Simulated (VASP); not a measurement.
Input of a VASP 6.6.1 run:

The input INCAR:

```
PREC = Accurate
ENCUT = 520
EDIFF = 1E-6
ISMEAR = -1
SIGMA = 0.05
LREAL = False
LASPH = True
NELM = 100
ALGO = Normal
ISIF = 2
LWAVE = False
LCHARG = False
GGA = B5
ALDAX = 1.0
AGGAX = 1.0
AGGAC = 1.0
ALDAC = 0.0
NBANDS = 11
```

KPOINTS

```
regular mesh
0
Gamma
  8 8 8
```

File POSCAR:

```
Si
1.0
    0.0000000000      2.7576691254      2.7576691254
    2.7576691254      0.0000000000      2.7576691254
    2.7576691254      2.7576691254      0.0000000000
Si
2
Direct
    0.5000000000      0.5000000000      0.5000000000
    0.7500000000      0.7500000000      0.7500000000
```

Potentials or basis: VASP PAW PBE potentials, release 64 (Si).

Command:

```sh
$ cat potpaw_PBE.64/Si/POTCAR > POTCAR
$ mpirun -np 1 vasp_std > vasp.out
```

What does it give for the band gap on the k mesh?

0.90 eV, indirect (least direct gap 2.60 eV).

Predict the pressure.

0.9 GPa.

Caveat: the PAW data sets were made with another functional, which shifts forces and pressure a little. A k mesh can miss the band edges.

The BLYP single point behind this (2 atoms in its input) took 37 s of wall time on one MPI rank of AMD EPYC 7R13. The host was shared with other jobs.
